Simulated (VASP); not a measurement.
# BW2 (I4/mcm) in VASP: further runs

Runs on BW2. Level: PBEsol. Tasks: single point.

Program: VASP 6.6.1. These are calculated values, not measurements. Logs are shortened: lines on timing, memory, paths and dates and some standing lists are left out, and cuts for length are marked.

### Step 1. The cell of the first run

The structure is tetragonal, space group I4/mcm (No. 140). The conventional cell has a = 5.333 Å, b = 5.333 Å, c = 4.504 Å, α = 90.00°, β = 90.00°, γ = 90.00°. B (site symmetry 422) has 2 B at 2.25 Å and 8 W at 2.28 Å within 3.0 Å. Within 3.0 Å of W (site symmetry m2m) lie 4 B at 2.28 Å and 11 W at 2.56 to 2.89 Å.

### Step 2. Single point, PBEsol (10.68 Å³/atom)

INCAR reads:

```
SYSTEM = BW2
PREC = Accurate
ENCUT = 500
EDIFF = 1E-6
ISMEAR = 0
SIGMA = 0.15
LREAL = .False.
LASPH = .True.
NELM = 120
ALGO = Normal
ISIF = 2
LWAVE = .False.
LCHARG = .True.
GGA = PS
LELF = .True.
LVHAR = .True.
NBANDS = 40
GGA_COMPAT = .False.
```

KPOINTS reads:

```
regular mesh
0
Gamma
  12 12 12
  0 0 0
```

POSCAR reads:

```
BW2
1.0
   -2.6667375894      2.6667375894      2.2520598942
    2.6667375894     -2.6667375894      2.2520598942
    2.6667375894      2.6667375894     -2.2520598942
B W
2 4
Direct
    0.2500000000      0.2500000000      0.0000000000
    0.7500000000      0.7500000000      0.0000000000
    0.6699250788      0.1699250788      0.8398501576
    0.1699250788      0.3300749212      0.5000000000
    0.3300749212      0.8300749212      0.1601498424
    0.8300749212      0.6699250788      0.5000000000
```

Potentials or basis: VASP PAW PBE potentials, release 64 (B, W_sv).

Command:

```console
> cat potpaw_PBE.64/B/POTCAR potpaw_PBE.64/W_sv/POTCAR > POTCAR
> mpirun -np 1 vasp_std > vasp.out
```

OUTCAR:

```text
SYSTEM = BW2
   PREC = Accurate
   ENCUT = 500
   EDIFF = 1E-6
   ISMEAR = 0
   LREAL = .False.
   LASPH = .True.
   NELM = 120
   ISIF = 2
   GGA = PS

 ion  position               nearest neighbor table
   1  0.250  0.250  0.000-   6 2.28   5 2.28   3 2.28   4 2.28   5 2.28   4 2.28   6 2.28   3 2.28

   2  0.750  0.750  0.000-   5 2.28   4 2.28   3 2.28   5 2.28   6 2.28   6 2.28   3 2.28   4 2.28

   3  0.670  0.170  0.840-   1 2.28   2 2.28   1 2.28   2 2.28   5 2.56   5 2.56   5 2.56   4 2.80
                             6 2.80   6 2.80   4 2.80   6 2.89   4 2.89   4 2.89   6 2.89
   4  0.170  0.330  0.500-   2 2.28   1 2.28   1 2.28   2 2.28   6 2.56   6 2.56   6 2.56   5 2.80
                             5 2.80   3 2.80   3 2.80   3 2.89   5 2.89   3 2.89   5 2.89
   5  0.330  0.830  0.160-   1 2.28   2 2.28   1 2.28   2 2.28   3 2.56   3 2.56   3 2.56   4 2.80
                             6 2.80   6 2.80   4 2.80   4 2.89   6 2.89   6 2.89   4 2.89
   6  0.830  0.670  0.500-   1 2.28   2 2.28   2 2.28   1 2.28   4 2.56   4 2.56   4 2.56   3 2.80
                             5 2.80   5 2.80   3 2.80   5 2.89   3 2.89   3 2.89   5 2.89

  LATTYP: Found a body centered tetragonal cell.
 ALAT       =     5.3334751788
 C/A-ratio  =     0.8445000000

  Lattice vectors:

 A1 = (  -2.6667375894,   2.6667375894,   2.2520598942)
 A2 = (   2.6667375894,  -2.6667375894,   2.2520598942)
 A3 = (   2.6667375894,   2.6667375894,  -2.2520598942)

Analysis of symmetry for initial positions (statically):
=====================================================================
 Subroutine PRICEL returns:
 Original cell was already a primitive cell.

 Routine SETGRP: Setting up the symmetry group for a
 body centered tetragonal supercell.

 Subroutine GETGRP returns: Found 16 space group operations
 (whereof  8 operations were pure point group operations)
 out of a pool of 16 trial point group operations.

The static configuration has the point symmetry C_4h.
 The point group associated with its full space group is D_4h.

Analysis of symmetry for dynamics (positions and initial velocities):
=====================================================================
 Subroutine PRICEL returns:
 Original cell was already a primitive cell.

 Routine SETGRP: Setting up the symmetry group for a
 body centered tetragonal supercell.

 Subroutine GETGRP returns: Found 16 space group operations
 (whereof  8 operations were pure point group operations)
 out of a pool of 16 trial point group operations.

The dynamic configuration has the point symmetry C_4h.
 The point group associated with its full space group is D_4h.

 Subroutine INISYM returns: Found 16 space group operations
 (whereof  8 operations are pure point group operations),
 and found     1 'primitive' translations

----------------------------------------------------------------------------------------

                                     Primitive cell

  volume of cell :      64.0620

  direct lattice vectors                    reciprocal lattice vectors
    -2.666737589  2.666737589  2.252059894     0.000000000  0.187495013  0.222018962
     2.666737589 -2.666737589  2.252059894     0.187495013  0.000000000  0.222018962
     2.666737589  2.666737589 -2.252059894     0.187495013  0.187495013  0.000000000

  length of vectors
     4.392579255  4.392579255  4.392579255     0.290597315  0.290597315  0.265157991

  position of ions in fractional coordinates (direct lattice)
     0.250000000  0.250000000  0.000000000
     0.750000000  0.750000000  0.000000000
     0.669925079  0.169925079  0.839850158
     0.169925079  0.330074921  0.500000000
     0.330074921  0.830074921  0.160149842
     0.830074921  0.669925079  0.500000000

  ion indices of the primitive-cell ions
   primitive index   ion index
                 1           1
                 2           2
                 3           3
                 4           4
                 5           5
                 6           6

----------------------------------------------------------------------------------------

 KPOINTS: regular mesh

Automatic generation of k-mesh.
 Grid dimensions read from file:
 generate k-points for:   12   12   12

 Generating k-lattice:

  Cartesian coordinates                     Fractional coordinates (reciprocal lattice)
     0.000000000  0.015624584  0.018501580     0.083333333 -0.000000000  0.000000000
     0.015624584  0.000000000  0.018501580    -0.000000000  0.083333333  0.000000000
     0.015624584  0.015624584  0.000000000     0.000000000  0.000000000  0.083333333

  Length of vectors
     0.024216443  0.024216443  0.022096499

  Shift w.r.t. Gamma in fractional coordinates (k-lattice)
     0.000000000  0.000000000  0.000000000

 Subroutine IBZKPT returns following result:
 ===========================================

 Found    163 irreducible k-points:

 Following reciprocal coordinates:
            Coordinates               Weight
  0.000000  0.000000  0.000000      1.000000
  0.083333  0.000000 -0.000000      8.000000
  0.166667  0.000000 -0.000000      8.000000
  0.250000  0.000000 -0.000000      8.000000
  0.333333 -0.000000  0.000000      8.000000
  0.416667  0.000000 -0.000000      8.000000
[... 16 lines left out ...]
  0.500000  0.166667 -0.000000     16.000000
 -0.416667  0.166667  0.000000     16.000000
 [... further k-points ...]
   k-points           NKPTS =    163   k-points in BZ     NKDIM =    163   number of bands    NBANDS=     40
   number of dos      NEDOS =    301   number of ions     NIONS =      6
   total plane-waves  NPLWV =  32768
   dimension x,y,z NGX =    32 NGY =   32 NGZ =   32
   dimension x,y,z NGXF=    64 NGYF=   64 NGZF=   64
   ions per type =               2   4
   NGX,Y,Z   is equivalent  to a cutoff of  12.11, 12.11, 12.11 a.u.
   NGXF,Y,Z  is equivalent  to a cutoff of  24.22, 24.22, 24.22 a.u.
 SYSTEM =  BW2
   PREC   = accura    normal or accurate (medium, high low for compatibility)
   ISTART =      0    job   : 0-new  1-cont  2-samecut
   ICHARG =      2    charge: 1-file 2-atom 10-const
   ISPIN  =      1    spin polarized calculation?
   LNONCOLLINEAR =      F non collinear calculations
   LSORBIT =      F    spin-orbit coupling
   LASPH  =      T    aspherical Exc in radial PAW
   ENCUT  =  500.0 eV  36.75 Ry    6.06 a.u.   8.01  8.01  8.01*2*pi/ulx,y,z
   NELM   =    120;   NELMIN=  2; NELMDL= -5     # of ELM steps
   EDIFF  = 0.1E-05   stopping-criterion for ELM
   LREAL  =      F    real-space projection
   EDIFFG = 0.1E-04   stopping-criterion for IOM
   NSW    =      0    number of steps for IOM
   IBRION =     -1    ionic relax: 0-MD 1-quasi-New 2-CG
   NFREE  =      0    steps in history (QN), initial steepest desc. (CG)
   ISIF   =      2    stress and relaxation
   ISYM   =      2    0-nonsym 1-usesym 2-fastsym
   POTIM  = 0.5000    time-step for ionic-motion
   TEBEG  =    0.0;   TEEND  =   0.0 temperature during run
   PSTRESS=    0.0 pullay stress
   NELECT =      62.0000    total number of electrons
   NUPDOWN=      -1.0000    fix difference up-down
   EMIN   =  10.00;   EMAX   =-10.00  energy-range for DOS
   EFERMI =   0.00;   METHOD = LEGACY
   ISMEAR =     0;   SIGMA  =   0.15  broadening in eV -4-tet -1-fermi 0-gaus
   EFERMI_NEDOS =   21; number of points for ismear=-14 and -15
   IALGO  =     38    algorithm
   IMIX   =      4    mixing-type and parameters
     AMIX     =   0.40;   BMIX     =  1.00
     AMIX_MAG =   1.60;   BMIX_MAG =  1.00
  volume/ion in A,a.u.               =      10.68        72.05
  Fermi-wavevector in a.u.,A,eV,Ry     =   1.619342  3.060113 35.678126  2.622268
  Thomas-Fermi vector in A             =   2.713458
   LORBIT       =      0    0 simple, 1 ext, 2 COOP (PROOUT), +10 PAW based schemes
   GGA     = PS    functional components
   LHFCALC =     F    Hartree Fock is set to
   AEXX    =    0.0000 exact exchange contribution
   IVDW    =     0    specifies the selected vdW correction
   LEPSILON=     F    determine dielectric tensor
   LRPA    =     F    only Hartree local field effects (RPA)
 non-spin polarized calculation
 Gauss-broadening in eV      SIGMA  =   0.15
  energy-cutoff  :      500.00
  volume of cell :       64.06
 maximum number of plane-waves:      1654
   NGX = 17   NGY = 17   NGZ = 17

 number of electron      62.0000003 magnetization

 Free energy of the ion-electron system (eV)
  ---------------------------------------------------
  ext. energy  EPLUGINS =         0.00000000
  ---------------------------------------------------
  free energy    TOTEN  =       -69.59839447 eV

  energy without entropy =      -69.56375238  energy(sigma->0) =      -69.58107343

 E-fermi :  13.3904     XC(G=0): -14.5451

 val. band max:       13.3893175503   @ k =   0.5000   0.5000   0.0833
 cond. band min:      13.3910680722   @ k =   0.5000   0.5000   0.5000
 fundamental gap:      0.0017505218
 Fermi energy:        13.3903948523

 k-point     1 :       0.0000    0.0000    0.0000
  band No.  band energies     occupation
      1     -60.5746      2.00000
      2     -60.4143      2.00000
      3     -60.2849      2.00000
      4     -60.2849      2.00000
      5     -25.4632      2.00000
      6     -25.4053      2.00000
[... 32 lines left out ...]
     39      19.9441      0.00000
     40      20.4293      0.00000

 k-point     2 :       0.0833    0.0000   -0.0000
  band No.  band energies     occupation
      1     -60.5693      2.00000
      2     -60.4134      2.00000
      3     -60.2886      2.00000
      4     -60.2876      2.00000
      5     -25.4868      2.00000
      6     -25.4346      2.00000
[... 935 lines left out ...]
     39      18.0791      0.00000
     40      18.4912      0.00000

 k-point    24 :      -0.4167    0.1667    0.0000
  band No.  band energies     occupation
      1     -60.5004      2.00000
      2     -60.4108      2.00000
      3     -60.3407      2.00000
      4     -60.3091      2.00000
      5     -25.6208      2.00000
      6     -25.5033      2.00000
[... 32 lines left out ...]
     39      18.3259      0.00000
     40      18.8492      0.00000

 [... further k-points ...]

------------------------ aborting loop because EDIFF is reached ----------------------------------------

  FORCE on cell =-STRESS in cart. coord.  units (eV):
  Direction    XX          YY          ZZ          XY          YZ          ZX
  --------------------------------------------------------------------------------------
  -------------------------------------------------------------------------------------
  Total       22.7827415     22.7827415     26.0432779      0.0000000      0.0000000      0.0000000
  in kB      569.7916383    569.7916383    651.3369782      0.0000000      0.0000000      0.0000000
  external PRESSURE =     596.9734182 kB  Pullay stress =       0.0000000 kB

 VOLUME and BASIS-vectors are now :
 -----------------------------------------------------------------------------
  energy-cutoff  :      500.00
  volume of cell :       64.06
      direct lattice vectors                 reciprocal lattice vectors
    -2.666737589  2.666737589  2.252059894     0.000000000  0.187495013  0.222018962
     2.666737589 -2.666737589  2.252059894     0.187495013  0.000000000  0.222018962
     2.666737589  2.666737589 -2.252059894     0.187495013  0.187495013  0.000000000

 POSITION                                       TOTAL-FORCE (eV/Angst)
 -----------------------------------------------------------------------------------
      0.00000      0.00000      1.12603         0.000000      0.000000      0.000000
      0.00000      0.00000      3.37809         0.000000      0.000000      0.000000
      0.90629      3.57303      0.00000        -0.260808     -0.260808      0.000000
      1.76045      0.90629      0.00000         0.260808     -0.260808      0.000000
      1.76045     -0.90629      2.25206         0.260808      0.260808     -0.000000
      0.90629      1.76045      2.25206        -0.260808      0.260808      0.000000
 -----------------------------------------------------------------------------------
    total drift:                                0.000000      0.000000     -0.000000

  FREE ENERGIE OF THE ION-ELECTRON SYSTEM (eV)
  ---------------------------------------------------
  free  energy   TOTEN  =       -69.5983944748 eV

  energy  without entropy=      -69.5637523773  energy(sigma->0) =      -69.58107343
```

It took 5.5 min on 1 thread of Oxide Virtual Turin-like, shared host; peak memory 0.36 GiB.

Results:

- Free energy: -69.5984 eV
- Pressure: 59.7 GPa
- Largest force: 0.369 eV/Å
- Band gap on the k mesh: zero (bands 31 and 32 overlap by 1.53 eV)

Forces in eV/Å, atoms in the order of the input:
```
B    0.000  0.000  0.000
B    0.000  0.000  0.000
W   -0.261 -0.261  0.000
W    0.261 -0.261  0.000
W    0.261  0.261  0.000
W   -0.261  0.261  0.000
```

Stress tensor (GPa, compression positive):
```
56.98  0.00  0.00
 0.00 56.98  0.00
 0.00  0.00 65.13
```

Levels at points of the mesh, in eV from the Fermi level:
| k point | band 29 | band 30 | band 31 | band 32 | band 33 | band 34 |
| --- | --- | --- | --- | --- | --- | --- |
| (0.00, 0.00, 0.00) | -1.66 | -1.48 | 0.11 | 0.78 | 0.78 | 1.58 |
| (0.50, 0.00, 0.00) | -1.67 | -1.67 | 0.30 | 0.30 | 2.31 | 2.31 |
| (0.50, 0.50, 0.00) | -1.54 | -0.65 | -0.58 | 0.31 | 0.51 | 0.84 |
| (0.50, 0.50, 0.50) | -2.14 | -2.05 | -1.44 | 0.00 | 0.00 | 0.12 |

Caveat: the stress differs along the axes, from 57 to 65 GPa; the PAW data sets were made with another functional, which shifts forces and pressure a little; spin-orbit coupling is left out, which moves the levels of the heavy elements.

(Part 1 of 3 ends here.)
